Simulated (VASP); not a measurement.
# KMgH3 (Pm-3m) in VASP: notebook

Runs on KMgH3. Level: r2SCAN. Tasks: single point.

Program: VASP 6.6.1. These are calculated values, not measurements. Logs are shortened: lines on timing, memory, paths and dates and some standing lists are left out, and cuts for length are marked.

### Step 1. The cell of the first run

It takes space group Pm-3m (No. 221, cubic). The conventional cell has a = 4.032 Å, b = 4.032 Å, c = 4.032 Å, α = 90.00°, β = 90.00°, γ = 90.00°. K (site symmetry m-3m) has 12 H at 2.85 Å and 8 Mg at 3.49 Å within 3.8 Å. Mg (site symmetry m-3m) has 6 H at 2.02 Å within 2.7 Å. Within 2.7 Å of H (site symmetry 4/mmm) lie 2 Mg at 2.02 Å.

### Step 2. Single point, r2SCAN (volume scaled by 1.03)

File POSCAR:

```
KMgH3
1.0
    4.0315221533      0.0000000000      0.0000000000
    0.0000000000      4.0315221533      0.0000000000
    0.0000000000      0.0000000000      4.0315221533
K Mg H
1 1 3
Direct
    0.0000000000      0.0000000000      0.0000000000
    0.5000000000      0.5000000000      0.5000000000
    0.0000000000      0.5000000000      0.5000000000
    0.5000000000      0.0000000000      0.5000000000
    0.5000000000      0.5000000000      0.0000000000
```

File INCAR.step1:

```
  PREC = Accurate
  ENCUT = 520
  ISMEAR = 0
  SIGMA = 0.02
  LREAL = False
  LASPH = True
  NELM = 100
  NBANDS = 15
  GGA = PE
  ALGO = Normal
  EDIFF = 1E-4
  LWAVE = True
  LCHARG = False
```

File INCAR.step2:

```
  PREC = Accurate
  ENCUT = 520
  EDIFF = 1E-6
  ISMEAR = 0
  SIGMA = 0.02
  LREAL = False
  LASPH = True
  NELM = 100
  ALGO = Normal
  ISIF = 2
  LWAVE = False
  LCHARG = True
  METAGGA = R2SCAN
  LMIXTAU = True
  LELF = True
  LVHAR = True
  NBANDS = 15
  ISTART = 1
```

File KPOINTS:

```
Automatic mesh
0
Gamma
  6 6 6
```

Potentials or basis: VASP PAW PBE potentials, release 64 (K_sv, Mg, H).

Started as:

```
> cat potpaw_PBE.64/K_sv/POTCAR potpaw_PBE.64/Mg/POTCAR potpaw_PBE.64/H/POTCAR > POTCAR
> cp INCAR.step1 INCAR
> mpirun -np 1 vasp_std > vasp.out
> cp INCAR.step2 INCAR
> mpirun -np 1 vasp_std > vasp.out
```

OUTCAR:

```text
PREC = Accurate
   ENCUT = 520
   EDIFF = 1E-6
   ISMEAR = 0
   LREAL = False
   LASPH = True
   NELM = 100
   ISIF = 2
   METAGGA = R2SCAN
   ISTART = 1

 ion  position               nearest neighbor table
   1  0.000  0.000  0.000-   2 3.49   2 3.49   2 3.49   2 3.49   2 3.49   2 3.49   2 3.49   2 3.49

   2  0.500  0.500  0.500-   3 2.02   4 2.02   5 2.02   5 2.02   4 2.02   3 2.02   1 3.49   1 3.49
                             1 3.49   1 3.49   1 3.49   1 3.49   1 3.49   1 3.49
   3  0.000  0.500  0.500-   2 2.02   2 2.02
   4  0.500  0.000  0.500-   2 2.02   2 2.02
   5  0.500  0.500  0.000-   2 2.02   2 2.02

  LATTYP: Found a simple cubic cell.
 ALAT       =     4.0315221533

  Lattice vectors:

 A1 = (   4.0315221533,   0.0000000000,   0.0000000000)
 A2 = (   0.0000000000,   4.0315221533,   0.0000000000)
 A3 = (   0.0000000000,   0.0000000000,   4.0315221533)

Analysis of symmetry for initial positions (statically):
=====================================================================
 Subroutine PRICEL returns:
 Original cell was already a primitive cell.

 Routine SETGRP: Setting up the symmetry group for a
 simple cubic supercell.

 Subroutine GETGRP returns: Found 48 space group operations
 (whereof 48 operations were pure point group operations)
 out of a pool of 48 trial point group operations.

The static configuration has the point symmetry O_h .

Analysis of symmetry for dynamics (positions and initial velocities):
=====================================================================
 Subroutine PRICEL returns:
 Original cell was already a primitive cell.

 Routine SETGRP: Setting up the symmetry group for a
 simple cubic supercell.

 Subroutine GETGRP returns: Found 48 space group operations
 (whereof 48 operations were pure point group operations)
 out of a pool of 48 trial point group operations.

The dynamic configuration has the point symmetry O_h .

 Subroutine INISYM returns: Found 48 space group operations
 (whereof 48 operations are pure point group operations),
 and found     1 'primitive' translations

----------------------------------------------------------------------------------------

                                     Primitive cell

  volume of cell :      65.5250

  direct lattice vectors                    reciprocal lattice vectors
     4.031522153  0.000000000  0.000000000     0.248045270  0.000000000  0.000000000
     0.000000000  4.031522153  0.000000000     0.000000000  0.248045270  0.000000000
     0.000000000  0.000000000  4.031522153     0.000000000  0.000000000  0.248045270

  length of vectors
     4.031522153  4.031522153  4.031522153     0.248045270  0.248045270  0.248045270

  position of ions in fractional coordinates (direct lattice)
     0.000000000  0.000000000  0.000000000
     0.500000000  0.500000000  0.500000000
     0.000000000  0.500000000  0.500000000
     0.500000000  0.000000000  0.500000000
     0.500000000  0.500000000  0.000000000

  ion indices of the primitive-cell ions
   primitive index   ion index
                 1           1
                 2           2
                 3           3
                 4           4
                 5           5

----------------------------------------------------------------------------------------

 KPOINTS: Automatic mesh

Automatic generation of k-mesh.
 Grid dimensions read from file:
 generate k-points for:    6    6    6

 Generating k-lattice:

  Cartesian coordinates                     Fractional coordinates (reciprocal lattice)
     0.041340878  0.000000000  0.000000000     0.166666667  0.000000000  0.000000000
     0.000000000  0.041340878  0.000000000     0.000000000  0.166666667  0.000000000
     0.000000000  0.000000000  0.041340878     0.000000000  0.000000000  0.166666667

  Length of vectors
     0.041340878  0.041340878  0.041340878

  Shift w.r.t. Gamma in fractional coordinates (k-lattice)
     0.000000000  0.000000000  0.000000000

 Subroutine IBZKPT returns following result:
 ===========================================

 Found     20 irreducible k-points:

 Following reciprocal coordinates:
            Coordinates               Weight
  0.000000  0.000000  0.000000      1.000000
  0.166667  0.000000  0.000000      6.000000
  0.333333  0.000000  0.000000      6.000000
  0.500000  0.000000  0.000000      3.000000
  0.166667  0.166667  0.000000     12.000000
  0.333333  0.166667  0.000000     24.000000
[... 12 lines left out ...]
  0.500000  0.500000  0.333333      6.000000
  0.500000  0.500000  0.500000      1.000000
   k-points           NKPTS =     20   k-points in BZ     NKDIM =     20   number of bands    NBANDS=     15
   number of dos      NEDOS =    301   number of ions     NIONS =      5
   total plane-waves  NPLWV =  27000
   dimension x,y,z NGX =    30 NGY =   30 NGZ =   30
   dimension x,y,z NGXF=    60 NGYF=   60 NGZF=   60
   ions per type =               1   1   3
   NGX,Y,Z   is equivalent  to a cutoff of  12.37, 12.37, 12.37 a.u.
   NGXF,Y,Z  is equivalent  to a cutoff of  24.74, 24.74, 24.74 a.u.
 SYSTEM =  unknown system
   PREC   = accura    normal or accurate (medium, high low for compatibility)
   ISTART =      1    job   : 0-new  1-cont  2-samecut
   ICHARG =      0    charge: 1-file 2-atom 10-const
   ISPIN  =      1    spin polarized calculation?
   LNONCOLLINEAR =      F non collinear calculations
   LSORBIT =      F    spin-orbit coupling
   LASPH  =      T    aspherical Exc in radial PAW
   ENCUT  =  520.0 eV  38.22 Ry    6.18 a.u.   7.50  7.50  7.50*2*pi/ulx,y,z
   NELM   =    100;   NELMIN=  2; NELMDL=  0     # of ELM steps
   EDIFF  = 0.1E-05   stopping-criterion for ELM
   LREAL  =      F    real-space projection
   EDIFFG = 0.1E-04   stopping-criterion for IOM
   NSW    =      0    number of steps for IOM
   IBRION =     -1    ionic relax: 0-MD 1-quasi-New 2-CG
   NFREE  =      0    steps in history (QN), initial steepest desc. (CG)
   ISIF   =      2    stress and relaxation
   ISYM   =      2    0-nonsym 1-usesym 2-fastsym
   POTIM  = 0.5000    time-step for ionic-motion
   TEBEG  =    0.0;   TEEND  =   0.0 temperature during run
   PSTRESS=    0.0 pullay stress
   NELECT =      14.0000    total number of electrons
   NUPDOWN=      -1.0000    fix difference up-down
   EMIN   =  10.00;   EMAX   =-10.00  energy-range for DOS
   EFERMI =   0.00;   METHOD = LEGACY
   ISMEAR =     0;   SIGMA  =   0.02  broadening in eV -4-tet -1-fermi 0-gaus
   EFERMI_NEDOS =   21; number of points for ismear=-14 and -15
   IALGO  =     38    algorithm
   IMIX   =      4    mixing-type and parameters
     AMIX     =   0.40;   BMIX     =  1.00
     AMIX_MAG =   1.60;   BMIX_MAG =  1.00
  volume/ion in A,a.u.               =      13.11        88.44
  Fermi-wavevector in a.u.,A,eV,Ry     =   0.978697  1.849470 13.032323  0.957849
  Thomas-Fermi vector in A             =   2.109493
   LORBIT       =      0    0 simple, 1 ext, 2 COOP (PROOUT), +10 PAW based schemes
   METAGGA = R2SCAN    functional components
   LHFCALC =     F    Hartree Fock is set to
   AEXX    =    0.0000 exact exchange contribution
   IVDW    =     0    specifies the selected vdW correction
   LEPSILON=     F    determine dielectric tensor
   LRPA    =     F    only Hartree local field effects (RPA)
 non-spin polarized calculation
 Gauss-broadening in eV      SIGMA  =   0.02
  energy-cutoff  :      520.00
  volume of cell :       65.53
 maximum number of plane-waves:      1791
 NGX is ok and might be reduce to    30
   NGX = 15   NGY = 15   NGZ = 15

 number of electron      13.9999997 magnetization

 Free energy of the ion-electron system (eV)
  ---------------------------------------------------
  ext. energy  EPLUGINS =         0.00000000
  ---------------------------------------------------
  free energy    TOTEN  =       -22.31931385 eV

  energy without entropy =      -22.31931385  energy(sigma->0) =      -22.31931385

 E-fermi :  -0.4428     XC(G=0):  -8.6852

 val. band max:       -0.5750231717   @ k =   0.5000   0.0000   0.0000
 cond. band min:       2.4841285676   @ k =   0.5000   0.5000   0.5000
 fundamental gap:      3.0591517393
 Fermi energy:        -0.4427906643

 k-point     1 :       0.0000    0.0000    0.0000
  band No.  band energies     occupation
      1     -30.6986      2.00000
      2     -13.3878      2.00000
      3     -13.3878      2.00000
      4     -13.3878      2.00000
      5      -6.0157      2.00000
      6      -0.9990      2.00000
      7      -0.9990      2.00000
      8       5.8856      0.00000
      9       5.8856      0.00000
     10       5.8856      0.00000
     11       8.2654      0.00000
     12       8.2654      0.00000
     13       9.3167      0.00000
     14       9.3167      0.00000
     15       9.3167      0.00000

 k-point     2 :       0.1667    0.0000    0.0000
  band No.  band energies     occupation
      1     -30.6957      2.00000
      2     -13.4477      2.00000
      3     -13.3830      2.00000
      4     -13.3830      2.00000
      5      -5.7533      2.00000
      6      -1.4193      2.00000
      7      -0.9031      2.00000
      8       5.7893      0.00000
      9       5.7893      0.00000
     10       6.0672      0.00000
     11       7.5418      0.00000
     12       8.5453      0.00000
     13       9.2901      0.00000
     14       9.2901      0.00000
     15       9.4227      0.00000
[... 293 lines left out ...]
      3     -13.5267      2.00000
      4     -13.4745      2.00000
      5      -2.8565      2.00000
      6      -2.5952      2.00000
      7      -2.5952      2.00000
      8       3.1475      0.00000
      9       5.0755      0.00000
     10       5.9680      0.00000
     11       5.9680      0.00000
     12      10.3492      0.00000
     13      10.3664      0.00000
     14      10.3664      0.00000
     15      10.8609      0.00000

 k-point    20 :       0.5000    0.5000    0.5000
  band No.  band energies     occupation
      1     -30.6667      2.00000
      2     -13.5150      2.00000
      3     -13.5150      2.00000
      4     -13.5150      2.00000
      5      -2.6314      2.00000
      6      -2.6314      2.00000
      7      -2.6314      2.00000
      8       2.4841      0.00000
      9       5.7452      0.00000
     10       5.7452      0.00000
     11       5.7452      0.00000
     12      10.4689      0.00000
     13      10.4689      0.00000
     14      10.4689      0.00000
     15      10.8796      0.00000

------------------------ aborting loop because EDIFF is reached ----------------------------------------

  FORCE on cell =-STRESS in cart. coord.  units (eV):
  Direction    XX          YY          ZZ          XY          YZ          ZX
  --------------------------------------------------------------------------------------
  -------------------------------------------------------------------------------------
  Total       -0.5073464     -0.5073464     -0.5073464     -0.0000000     -0.0000000     -0.0000000
  in kB      -12.4053224    -12.4053224    -12.4053224     -0.0000000     -0.0000000     -0.0000000
  external PRESSURE =     -12.4053224 kB  Pullay stress =       0.0000000 kB

 VOLUME and BASIS-vectors are now :
 -----------------------------------------------------------------------------
  energy-cutoff  :      520.00
  volume of cell :       65.53
      direct lattice vectors                 reciprocal lattice vectors
     4.031522153  0.000000000  0.000000000     0.248045270  0.000000000  0.000000000
     0.000000000  4.031522153  0.000000000     0.000000000  0.248045270  0.000000000
     0.000000000  0.000000000  4.031522153     0.000000000  0.000000000  0.248045270

 POSITION                                       TOTAL-FORCE (eV/Angst)
 -----------------------------------------------------------------------------------
      0.00000      0.00000      0.00000         0.000000      0.000000      0.000000
      2.01576      2.01576      2.01576         0.000000      0.000000      0.000000
      0.00000      2.01576      2.01576         0.000000      0.000000      0.000000
      2.01576      0.00000      2.01576         0.000000      0.000000      0.000000
      2.01576      2.01576      0.00000         0.000000      0.000000      0.000000
 -----------------------------------------------------------------------------------
    total drift:                                0.000000      0.000000     -0.000000

  FREE ENERGIE OF THE ION-ELECTRON SYSTEM (eV)
  ---------------------------------------------------
  free  energy   TOTEN  =       -22.3193138481 eV

  energy  without entropy=      -22.3193138481  energy(sigma->0) =      -22.31931385
```

Run time: 63 s. Hardware: 1 thread of Intel Xeon Platinum 8259CL at 2.50GHz (Skylake/Cascade Lake), shared host; peak memory 0.18 GiB.

Results:

- Free energy: -22.3193 eV
- Pressure: -1.2 GPa
- Band gap on the k mesh: 3.06 eV, indirect (least direct gap 5.12 eV)

Caveat: the PAW data sets were made with another functional, which shifts forces and pressure a little. A k mesh can miss the band edges.

### Step 3. Single point, r2SCAN (volume scaled by 1.06)

POSCAR: that of step 2 with these lines changed.

```diff
@@ -2,5 +2,5 @@
 1.0
-    4.0315221533      0.0000000000      0.0000000000
-    0.0000000000      4.0315221533      0.0000000000
-    0.0000000000      0.0000000000      4.0315221533
+    4.0702891675      0.0000000000      0.0000000000
+    0.0000000000      4.0702891675      0.0000000000
+    0.0000000000      0.0000000000      4.0702891675
 K Mg H
```

File INCAR.step1:

```
SYSTEM = KMgH3
ALGO = Normal
EDIFF = 1E-4
ENCUT = 520
GGA = PE
ISMEAR = 0
LASPH = .True.
LCHARG = .False.
LREAL = .False.
LWAVE = .True.
NBANDS = 15
NELM = 100
PREC = Accurate
SIGMA = 0.02
```

File INCAR.step2:

```
SYSTEM = KMgH3
ALGO = Normal
EDIFF = 1E-7
ENCUT = 520
ISIF = 2
ISMEAR = 0
ISTART = 1
LASPH = .True.
LCHARG = .False.
LMIXTAU = .True.
LREAL = .False.
LWAVE = .False.
METAGGA = R2SCAN
NBANDS = 15
NELM = 100
PREC = Accurate
SIGMA = 0.02
```

File KPOINTS:

```
k-points
0
Gamma
  6 6 6
  0 0 0
```

Potentials or basis: VASP PAW PBE potentials, release 64 (K_sv, Mg, H).

Started as:

```
> cat potpaw_PBE.64/K_sv/POTCAR potpaw_PBE.64/Mg/POTCAR potpaw_PBE.64/H/POTCAR > POTCAR
> cp INCAR.step1 INCAR
> mpirun -np 1 vasp_std > vasp.out
> cp INCAR.step2 INCAR
> mpirun -np 1 vasp_std > vasp.out
```

OUTCAR:

```text
SYSTEM = KMgH3
   EDIFF = 1E-7
   ENCUT = 520
   ISIF = 2
   ISMEAR = 0
   ISTART = 1
   LASPH = .True.
   LREAL = .False.
   METAGGA = R2SCAN
   NELM = 100
   PREC = Accurate

 ion  position               nearest neighbor table
   1  0.000  0.000  0.000-   2 3.52   2 3.52   2 3.52   2 3.52   2 3.52   2 3.52   2 3.52   2 3.52

   2  0.500  0.500  0.500-   3 2.04   4 2.04   5 2.04   5 2.04   4 2.04   3 2.04   1 3.52   1 3.52
[... 559 lines left out ...]
  Direction    XX          YY          ZZ          XY          YZ          ZX
  --------------------------------------------------------------------------------------
  -------------------------------------------------------------------------------------
  Total       -0.9057470     -0.9057470     -0.9057470      0.0000000      0.0000000     -0.0000000
  in kB      -21.5199727    -21.5199727    -21.5199727      0.0000000      0.0000000     -0.0000000
  external PRESSURE =     -21.5199727 kB  Pullay stress =       0.0000000 kB

 VOLUME and BASIS-vectors are now :
 -----------------------------------------------------------------------------
  energy-cutoff  :      520.00
  volume of cell :       67.43
      direct lattice vectors                 reciprocal lattice vectors
     4.070289168  0.000000000  0.000000000     0.245682790  0.000000000  0.000000000
     0.000000000  4.070289168  0.000000000     0.000000000  0.245682790  0.000000000
     0.000000000  0.000000000  4.070289168     0.000000000  0.000000000  0.245682790

 POSITION                                       TOTAL-FORCE (eV/Angst)
 -----------------------------------------------------------------------------------
      0.00000      0.00000      0.00000         0.000000      0.000000      0.000000
      2.03514      2.03514      2.03514         0.000000      0.000000      0.000000
      0.00000      2.03514      2.03514         0.000000      0.000000      0.000000
      2.03514      0.00000      2.03514         0.000000      0.000000      0.000000
      2.03514      2.03514      0.00000         0.000000      0.000000      0.000000
 -----------------------------------------------------------------------------------
    total drift:                                0.000000      0.000000     -0.000000

  FREE ENERGIE OF THE ION-ELECTRON SYSTEM (eV)
  ---------------------------------------------------
  free  energy   TOTEN  =       -22.3003817973 eV

  energy  without entropy=      -22.3003817973  energy(sigma->0) =      -22.30038180
```

OSZICAR.step1:

```text
N       E                     dE             d eps       ncg     rms          rms(c)
DAV:   1     0.545905713009E+02    0.54591E+02   -0.58477E+03   600   0.812E+02
DAV:   2    -0.121646629289E+02   -0.66755E+02   -0.63663E+02   747   0.207E+02
DAV:   3    -0.149864120382E+02   -0.28217E+01   -0.28129E+01   871   0.329E+01
DAV:   4    -0.150886118814E+02   -0.10220E+00   -0.10219E+00   818   0.531E+00
DAV:   5    -0.150896912387E+02   -0.10794E-02   -0.10793E-02   885   0.584E-01    0.606E+00
DAV:   6    -0.142504397501E+02    0.83925E+00   -0.42002E-01   768   0.344E+00    0.370E+00
DAV:   7    -0.139827419814E+02    0.26770E+00   -0.63778E-01   796   0.388E+00    0.120E+00
DAV:   8    -0.139925335847E+02   -0.97916E-02   -0.45769E-02   748   0.139E+00    0.230E-01
DAV:   9    -0.139939913706E+02   -0.14578E-02   -0.29848E-03   833   0.328E-01    0.150E-01
DAV:  10    -0.139939670591E+02    0.24311E-04   -0.19462E-04   769   0.796E-02
   1 F= -.13993967E+02 E0= -.13993967E+02  d E =-.320965E-28
```

It took 71 s on 1 thread of Intel Xeon Platinum 8259CL at 2.50GHz (Skylake/Cascade Lake), shared host; peak memory 0.18 GiB.

Results:

- Free energy: -22.3004 eV
- Pressure: -2.2 GPa
- Band gap on the k mesh: 2.96 eV, indirect (least direct gap 4.97 eV)

Caveat: the PAW data sets were made with another functional, which shifts forces and pressure a little. A k mesh can miss the band edges.
